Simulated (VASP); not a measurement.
# Band gap of K2S: mesh and cell

How far does the LDA gap of K2S depend on mesh and cell? The starting structure is a measured crystal structure from the Crystallography Open Database. Cell and atoms stay as given unless a step says otherwise.

Method: Kohn-Sham DFT with plane waves and PAW; LDA, in VASP 6.6.1.

**1. The structure**

Symmetry: Fm-3m, No. 225, cubic system. Conventional cell: a = 7.391 Å, b = 7.391 Å, c = 7.391 Å, α = 90.00°, β = 90.00°, γ = 90.00°. K has 4 S at 3.20 Å nearest. S has 8 K at 3.20 Å nearest. Farther neighbours and most contacts between anions are not listed.

As a file:

```xyz
3
Lattice="0.0000 3.6955 3.6955 3.6955 0.0000 3.6955 3.6955 3.6955 0.0000" Properties=species:S:1:pos:R:3 pbc="T T T"
K     5.5433    5.5433    5.5433
K     1.8478    1.8478    1.8478
S     0.0000    0.0000    0.0000
```

**2. Reference bands**

The input, INCAR:

```
SYSTEM = K2S
PREC = Accurate
ENCUT = 350
EDIFF = 1E-06
NELM = 100
ISMEAR = 0
SIGMA = 0.03
LREAL = .FALSE.
ALGO = Normal
GGA = CA
NBANDS = 25
LORBIT = 11
LWAVE = .FALSE.
LCHARG = .FALSE.
KPAR = 4
LASPH = .TRUE.
```

The input, POSCAR:

```
K2S
1.0
    0.0000000000      3.6955000000      3.6955000000
    3.6955000000      0.0000000000      3.6955000000
    3.6955000000      3.6955000000      0.0000000000
K S
2 1
Direct
    0.7500000000      0.7500000000      0.7500000000
    0.2500000000      0.2500000000      0.2500000000
    0.0000000000      0.0000000000      0.0000000000
```

The input, KPOINTS:

```
Automatic mesh
0
Gamma
6 6 6
0 0 0
```

The input, KPOINTS_OPT:

```
Line mode
10
Line-mode
Reciprocal
  0.00000000   0.00000000   0.00000000 GAMMA
  0.50000000   0.00000000   0.50000000 X

  0.50000000   0.00000000   0.50000000 X
  0.50000000   0.25000000   0.75000000 W

  0.50000000   0.25000000   0.75000000 W
  0.37500000   0.37500000   0.75000000 K

  0.37500000   0.37500000   0.75000000 K
  0.00000000   0.00000000   0.00000000 GAMMA

  0.00000000   0.00000000   0.00000000 GAMMA
  0.50000000   0.50000000   0.50000000 L

  0.50000000   0.50000000   0.50000000 L
  0.62500000   0.25000000   0.62500000 U

  0.62500000   0.25000000   0.62500000 U
  0.50000000   0.25000000   0.75000000 W

  0.50000000   0.25000000   0.75000000 W
  0.50000000   0.50000000   0.50000000 L

  0.50000000   0.50000000   0.50000000 L
  0.37500000   0.37500000   0.75000000 K

  0.62500000   0.25000000   0.62500000 U
  0.50000000   0.00000000   0.50000000 X
```

Potentials, in the order of the species: K_sv and S (LDA family, release 64).

The run is started by

```sh
mpirun -np 4 vasp_std
```

The log of the run:

```text
[banner, memory and clock lines left out]
running    4 mpi-ranks, on    1 nodes
 distrk:  each k-point on    1 cores,    4 groups
 distr:  one band on    1 cores,    1 groups

 POSCAR found type information on POSCAR K S
 POSCAR found :  2 types and       3 ions
 LDA part: xc-table for (Slater(with rela. corr.)+CA(PZ))
 , standard interpolation
 POSCAR, INCAR and KPOINTS ok, starting setup
 FFT: planning ... GRIDC
 FFT: planning ... GRID_SOFT
 FFT: planning ... GRID
 WAVECAR not read
 entering main loop
       N       E                     dE             d eps       ncg     rms          rms(c)
DAV:   1     0.125065921769E+03    0.12507E+03   -0.85766E+03   800   0.616E+02
DAV:   2    -0.179417521004E+01   -0.12686E+03   -0.12208E+03   954   0.227E+02
DAV:   3    -0.115513050087E+02   -0.97571E+01   -0.97008E+01  1536   0.435E+01
DAV:   4    -0.117655135518E+02   -0.21421E+00   -0.21409E+00  1064   0.604E+00
DAV:   5    -0.117715837744E+02   -0.60702E-02   -0.60697E-02  1288   0.819E-01    0.545E+00
DAV:   6    -0.104824967566E+02    0.12891E+01   -0.24251E+00  1115   0.569E+00    0.495E+00
DAV:   7    -0.103899671353E+02    0.92530E-01   -0.55491E-01  1105   0.221E+00    0.359E+00
DAV:   8    -0.103904620741E+02   -0.49494E-03   -0.23683E-01   913   0.160E+00    0.177E+00
DAV:   9    -0.103685163945E+02    0.21946E-01   -0.50642E-02  1005   0.610E-01    0.923E-01
DAV:  10    -0.103717758221E+02   -0.32594E-02   -0.41279E-03  1011   0.214E-01    0.605E-01
DAV:  11    -0.103683255424E+02    0.34503E-02   -0.22668E-02  1036   0.378E-01    0.374E-01
DAV:  12    -0.103682243304E+02    0.10121E-03   -0.17541E-03   967   0.136E-01    0.257E-01
DAV:  13    -0.103682267250E+02   -0.23946E-05   -0.13927E-04  1021   0.388E-02    0.388E-02
DAV:  14    -0.103682283514E+02   -0.16263E-05   -0.15975E-05  1023   0.146E-02    0.476E-02
DAV:  15    -0.103682284396E+02   -0.88181E-07   -0.18834E-06   917   0.554E-03
   1 F= -.10368228E+02 E0= -.10368228E+02  d E =-.363036E-28
 Start KPOINTS_OPT (optional k-point list driver)
k-point batch [1-16\100]
       N       E                     dE             ncg
DAV:   1    -0.266187171671E+04   -0.89574E+04      808
DAV:   2    -0.464989470342E+04   -0.19880E+04      952
DAV:   3    -0.480208944565E+04   -0.15219E+03     1527
DAV:   4    -0.480580835547E+04   -0.37189E+01     1080
DAV:   5    -0.480593184911E+04   -0.12349E+00     1320
DAV:   6    -0.480593442602E+04   -0.25769E-02     1088
DAV:   7    -0.480593447043E+04   -0.44404E-04     1376
DAV:   8    -0.480593447111E+04   -0.68230E-06      920
[...]
k-point batch [97-100\100]
       N       E                     dE             ncg
DAV:   1     0.589018029077E+04   -0.28557E+04      208
DAV:   2     0.539206417894E+04   -0.49812E+03      237
DAV:   3     0.535472371241E+04   -0.37340E+02      376
DAV:   4     0.535368352782E+04   -0.10402E+01      272
DAV:   5     0.535365552280E+04   -0.28005E-01      328
DAV:   6     0.535365521507E+04   -0.30773E-03      272
DAV:   7     0.535365520518E+04   -0.98851E-05      336
DAV:   8     0.535365520494E+04   -0.24548E-06      232
```

It took 9.6 s on 4 MPI ranks of Intel Xeon 6975P-C (Granite Rapids), shared host; peak memory 0.67 GiB; 34 s of CPU time.

Lines that name or quote the potential files are left out of all logs, and their timing lines are given in words.

Parts of OUTCAR (step 2):

```text
ion  position               nearest neighbor table
   1  0.750  0.750  0.750-   3 3.20   3 3.20   3 3.20   3 3.20   2 3.70   2 3.70   2 3.70   2 3.70
                             2 3.70   2 3.70
   2  0.250  0.250  0.250-   3 3.20   3 3.20   3 3.20   3 3.20   1 3.70   1 3.70   1 3.70   1 3.70
                             1 3.70   1 3.70
   3  0.000  0.000  0.000-   1 3.20   2 3.20   1 3.20   1 3.20   1 3.20   2 3.20   2 3.20   2 3.20

  LATTYP: Found a face centered cubic cell.
 ALAT       =     7.3910000000

 Subroutine GETGRP returns: Found 48 space group operations
 (whereof 48 operations were pure point group operations)

The static configuration has the point symmetry O_h .

 Found     16 irreducible k-points:

   k-points           NKPTS =     16   k-points in BZ     NKDIM =     16   number of bands    NBANDS=     25

   dimension x,y,z NGX =    32 NGY =   32 NGZ =   32
   dimension x,y,z NGXF=    64 NGYF=   64 NGZF=   64

   ENCUT  =  350.0 eV  25.72 Ry    5.07 a.u.   7.97  7.97  7.97*2*pi/ulx,y,z

   NELECT =      24.0000    total number of electrons

 k-points in reciprocal lattice and weights: Automatic mesh
   0.00000000  0.00000000  0.00000000       0.005
   0.16666667  0.00000000  0.00000000       0.037
   0.33333333  0.00000000  0.00000000       0.037
   0.50000000  0.00000000  0.00000000       0.019
   0.16666667  0.16666667  0.00000000       0.028
   0.33333333  0.16666667  0.00000000       0.111
   0.50000000  0.16666667  0.00000000       0.111
  -0.33333333  0.16666667  0.00000000       0.111
  -0.16666667  0.16666667  0.00000000       0.056
[...]
-0.33333333  0.33333333  0.16666667       0.111
  -0.33333333  0.50000000  0.16666667       0.056

 average (electrostatic) potential at core
       1 -36.3183       2 -36.3183       3 -89.7365

 E-fermi :  -0.3774

 k-point     1 :       0.0000    0.0000    0.0000
  band No.  band energies     occupation
    ...
      8     -12.9918      2.00000
      9     -10.1678      2.00000
     10      -0.8181      2.00000
     11      -0.8181      2.00000
     12      -0.8181      2.00000
     13       1.5195      0.00000
     14       4.6620      0.00000
     15       4.6620      0.00000
     16       6.7025      0.00000
     17       6.7025      0.00000
    ...

 k-point     2 :       0.1667    0.0000    0.0000
  band No.  band energies     occupation
    ...
      8     -13.0113      2.00000
      9     -10.1090      2.00000
     10      -1.0141      2.00000
     11      -0.7835      2.00000
     12      -0.7835      2.00000
     13       2.0921      0.00000
     14       4.7045      0.00000
     15       4.7045      0.00000
     16       6.1254      0.00000
     17       6.8566      0.00000
    ...

 k-point     3 :       0.3333    0.0000    0.0000
  band No.  band energies     occupation
    ...
      8     -13.0627      2.00000
      9      -9.9996      2.00000
     10      -1.2206      2.00000
     11      -0.7138      2.00000
     12      -0.7138      2.00000
     13       3.1265      0.00000
     14       4.8745      0.00000
     15       4.8745      0.00000
     16       5.1125      0.00000
     17       6.7303      0.00000
    ...

  Total       -1.0180525     -1.0180525     -1.0180525     -0.0000000      0.0000000      0.0000000
  in kB      -16.1596201    -16.1596201    -16.1596201     -0.0000000      0.0000000      0.0000000
  external PRESSURE =     -16.1596201 kB  Pullay stress =       0.0000000 kB

  energy-cutoff  :      350.00
  volume of cell :      100.94
      direct lattice vectors                 reciprocal lattice vectors
     0.000000000  3.695500000  3.695500000    -0.135299689  0.135299689  0.135299689
     3.695500000  0.000000000  3.695500000     0.135299689 -0.135299689  0.135299689
     3.695500000  3.695500000  0.000000000     0.135299689  0.135299689 -0.135299689

 POSITION                                       TOTAL-FORCE (eV/Angst)
 -----------------------------------------------------------------------------------
      5.54325      5.54325      5.54325         0.000000      0.000000     -0.000000
      1.84775      1.84775      1.84775        -0.000000     -0.000000      0.000000
      0.00000      0.00000      0.00000        -0.000000     -0.000000     -0.000000
 -----------------------------------------------------------------------------------
    total drift:                               -0.000000     -0.000000      0.000000

  FREE ENERGIE OF THE ION-ELECTRON SYSTEM (eV)
  ---------------------------------------------------
  free  energy   TOTEN  =       -10.3682284396 eV

  energy  without entropy=      -10.3682284396  energy(sigma->0) =      -10.36822844

 total charge
# of ion       s       p       d       tot
------------------------------------------
    1        1.965   5.555   0.036   7.557
    2        1.965   5.555   0.036   7.557
    3        1.317   2.374   0.000   3.691
--------------------------------------------------
tot          5.247  13.485   0.073  18.805

[... 3 further parts left out ...]
```

The reference gap is 2.125 eV.

**3. Bands with cell and atoms relaxed by LDA**

Against step 2 the input has another starting structure. The cell comes from a relaxation at this level, not shown (93.25 Å³).

INCAR is that of step 2.

The input, POSCAR:

```
K2S
1.0
    0.0000000000      3.5992477099      3.5992477099
    3.5992477099      0.0000000000      3.5992477099
    3.5992477099      3.5992477099      0.0000000000
K S
2 1
Direct
    0.7500000000      0.7500000000      0.7500000000
    0.2500000000      0.2500000000      0.2500000000
    0.0000000000      0.0000000000      0.0000000000
```

KPOINTS is that of step 2.

KPOINTS_OPT is that of step 2.

The run is started by

```sh
mpirun -np 4 vasp_std
```

The log of the run:

```text
[... set-up lines as in an earlier step ...]
 entering main loop
       N       E                     dE             d eps       ncg     rms          rms(c)
DAV:   1     0.126940670842E+03    0.12694E+03   -0.85078E+03   800   0.621E+02
DAV:   2    -0.225308518323E+01   -0.12919E+03   -0.12461E+03  1017   0.227E+02
DAV:   3    -0.115851975443E+02   -0.93321E+01   -0.92812E+01  1453   0.425E+01
DAV:   4    -0.117932771618E+02   -0.20808E+00   -0.20799E+00  1088   0.588E+00
[...]
DAV:  12    -0.104068093999E+02    0.25712E-04   -0.50952E-04  1033   0.788E-02    0.140E-01
DAV:  13    -0.104068179105E+02   -0.85106E-05   -0.74908E-05   983   0.282E-02    0.618E-02
DAV:  14    -0.104068169215E+02    0.98901E-06   -0.80337E-06  1010   0.938E-03
   1 F= -.10406817E+02 E0= -.10406817E+02  d E =-.280528E-18
 Start KPOINTS_OPT (optional k-point list driver)
k-point batch [1-16\100]
       N       E                     dE             ncg
DAV:   1    -0.245370562677E+04   -0.95499E+04      800
DAV:   2    -0.451036664907E+04   -0.20567E+04      947
DAV:   3    -0.466376230097E+04   -0.15340E+03     1552
DAV:   4    -0.466703073620E+04   -0.32684E+01     1071
DAV:   5    -0.466713176693E+04   -0.10103E+00     1360
DAV:   6    -0.466713288075E+04   -0.11138E-02     1040
DAV:   7    -0.466713290889E+04   -0.28142E-04     1384
DAV:   8    -0.466713290927E+04   -0.38521E-06      896
[...]
k-point batch [97-100\100]
       N       E                     dE             ncg
DAV:   1     0.606329707452E+04   -0.28533E+04      200
DAV:   2     0.555356663797E+04   -0.50973E+03      229
DAV:   3     0.551367619837E+04   -0.39890E+02      368
DAV:   4     0.551268054464E+04   -0.99565E+00      288
DAV:   5     0.551264746581E+04   -0.33079E-01      328
DAV:   6     0.551264701730E+04   -0.44851E-03      296
DAV:   7     0.551264700385E+04   -0.13449E-04      320
DAV:   8     0.551264700347E+04   -0.37759E-06      272
```

It took 9.8 s on 4 MPI ranks; peak memory 0.65 GiB.

OUTCAR, selected parts (step 3):

```text
  Total       -0.0307726     -0.0307726     -0.0307726      0.0000000      0.0000000      0.0000000
  in kB       -0.5286995     -0.5286995     -0.5286995      0.0000000      0.0000000      0.0000000
  external PRESSURE =      -0.5286995 kB  Pullay stress =       0.0000000 kB

 POSITION                                       TOTAL-FORCE (eV/Angst)
 -----------------------------------------------------------------------------------
      5.39887      5.39887      5.39887        -0.000000      0.000000     -0.000000
      1.79962      1.79962      1.79962         0.000000     -0.000000     -0.000000
      0.00000      0.00000      0.00000         0.000000     -0.000000      0.000000
 -----------------------------------------------------------------------------------
    total drift:                               -0.000000     -0.000000      0.000000

  FREE ENERGIE OF THE ION-ELECTRON SYSTEM (eV)
  ---------------------------------------------------
  free  energy   TOTEN  =       -10.4068169215 eV

  energy  without entropy=      -10.4068169215  energy(sigma->0) =      -10.40681692

[... 1 part as in an earlier step ...]

[... 2 further parts left out ...]
[key lines of the parts left out:]
E-fermi :  -0.1344
```

With cell and atoms relaxed by LDA the gap is 2.309 eV, +0.184 eV from the reference.

**4. Bands with an 8×8×8 mesh**

Against step 2 the input has an 8×8×8 mesh.

INCAR is that of step 3.

The input, POSCAR:

```
K2S
1.0
    0.0000000000      3.6955000000      3.6955000000
    3.6955000000      0.0000000000      3.6955000000
    3.6955000000      3.6955000000      0.0000000000
K S
2 1
Direct
    0.7500000000      0.7500000000      0.7500000000
    0.2500000000      0.2500000000      0.2500000000
    0.0000000000      0.0000000000      0.0000000000
```

The input, KPOINTS:

```
Automatic mesh
0
Gamma
8 8 8
0 0 0
```

KPOINTS_OPT is that of step 3.

The run is started by

```sh
mpirun -np 4 vasp_std
```

The log of the run:

```text
[... set-up lines as in an earlier step ...]
 entering main loop
       N       E                     dE             d eps       ncg     rms          rms(c)
DAV:   1     0.125388725212E+03    0.12539E+03   -0.85256E+03  1458   0.617E+02
DAV:   2    -0.199507085398E+01   -0.12738E+03   -0.12314E+03  1732   0.225E+02
DAV:   3    -0.115847338359E+02   -0.95897E+01   -0.95396E+01  2716   0.427E+01
DAV:   4    -0.117664283260E+02   -0.18169E+00   -0.18162E+00  2011   0.575E+00
[...]
DAV:  13    -0.103682007182E+02   -0.20958E-04   -0.22958E-04  1781   0.456E-02    0.600E-02
DAV:  14    -0.103681848188E+02    0.15899E-04   -0.75012E-05  1928   0.266E-02    0.389E-02
DAV:  15    -0.103681852469E+02   -0.42813E-06   -0.46089E-06  1633   0.765E-03
   1 F= -.10368185E+02 E0= -.10368185E+02  d E =-.178372E-27
 Start KPOINTS_OPT (optional k-point list driver)
k-point batch [1-29\100]
       N       E                     dE             ncg
DAV:   1    -0.474586179933E+04   -0.18378E+05     1458
DAV:   2    -0.842140228196E+04   -0.36755E+04     1712
DAV:   3    -0.870374951490E+04   -0.28235E+03     2742
DAV:   4    -0.871137262645E+04   -0.76231E+01     1947
DAV:   5    -0.871160951053E+04   -0.23688E+00     2420
DAV:   6    -0.871161296196E+04   -0.34514E-02     1940
DAV:   7    -0.871161303399E+04   -0.72034E-04     2451
DAV:   8    -0.871161303544E+04   -0.14491E-05     1668
DAV:   9    -0.871161303554E+04   -0.10092E-06     1602
[...]
k-point batch [88-100\100]
       N       E                     dE             ncg
DAV:   1     0.553586197290E+04   -0.88504E+04      658
DAV:   2     0.392669034757E+04   -0.16092E+04      771
DAV:   3     0.379642761650E+04   -0.13026E+03     1235
DAV:   4     0.379320542047E+04   -0.32222E+01      900
DAV:   5     0.379312487130E+04   -0.80549E-01     1068
DAV:   6     0.379312347076E+04   -0.14005E-02      908
DAV:   7     0.379312344543E+04   -0.25330E-04     1100
DAV:   8     0.379312344493E+04   -0.49445E-06      795
```

Wall time 12 s (4 MPI ranks); peak memory 0.74 GiB.

OUTCAR, selected parts (step 4):

```text
  Total       -1.0136496     -1.0136496     -1.0136496     -0.0000000      0.0000000      0.0000000
  in kB      -16.0897328    -16.0897328    -16.0897328     -0.0000000      0.0000000      0.0000000
  external PRESSURE =     -16.0897328 kB  Pullay stress =       0.0000000 kB

 POSITION                                       TOTAL-FORCE (eV/Angst)
 -----------------------------------------------------------------------------------
      5.54325      5.54325      5.54325        -0.000000     -0.000000     -0.000000
      1.84775      1.84775      1.84775         0.000000      0.000000      0.000000
      0.00000      0.00000      0.00000        -0.000000     -0.000000      0.000000
 -----------------------------------------------------------------------------------
    total drift:                               -0.000000     -0.000000      0.000000

  FREE ENERGIE OF THE ION-ELECTRON SYSTEM (eV)
  ---------------------------------------------------
  free  energy   TOTEN  =       -10.3681852469 eV

  energy  without entropy=      -10.3681852469  energy(sigma->0) =      -10.36818525

[... 1 part as in an earlier step ...]

[... 2 further parts left out ...]
[key lines of the parts left out:]
E-fermi :  -0.3828
```

With an 8×8×8 mesh the gap is 2.125 eV, +0.000 eV from the reference.

**5. Comparison**

```tsv
run	gap (eV)	change (eV)	core minutes
reference	2.125	-	0.64
cell and atoms relaxed by LDA	2.309	0.184	0.653
an 8×8×8 mesh	2.125	0.0	0.787
```

Core minutes are wall time times ranks of the run shown, on a shared host.

**6. Results**

| Property | Result |
| --- | --- |
| reference gap | 2.125 eV |
| gap with cell and atoms relaxed by LDA | 2.309 eV |
| gap with an 8×8×8 mesh | 2.125 eV |

**Reading.** Among the runs that read a gap along the path, the one with cell and atoms relaxed by LDA moves it most, by +0.184 eV. On finer settings it changes by +0.000 eV with an 8×8×8 mesh. The functional's own error isn't tested here. Further runs on this material are not shown.

[Lines on the potential files, build, host, timing and source positions are cut from VASP's logs without a mark.]

[Logs are printed without paths, hosts, clocks, repeated set-up lines and the standing remarks that a program may print on its own settings, such as how far it seeks lower states.]

[Hosts, paths, dates, database ids (printed as entryN), source tags and the programs' standing remarks are cut or masked in the printed files.]
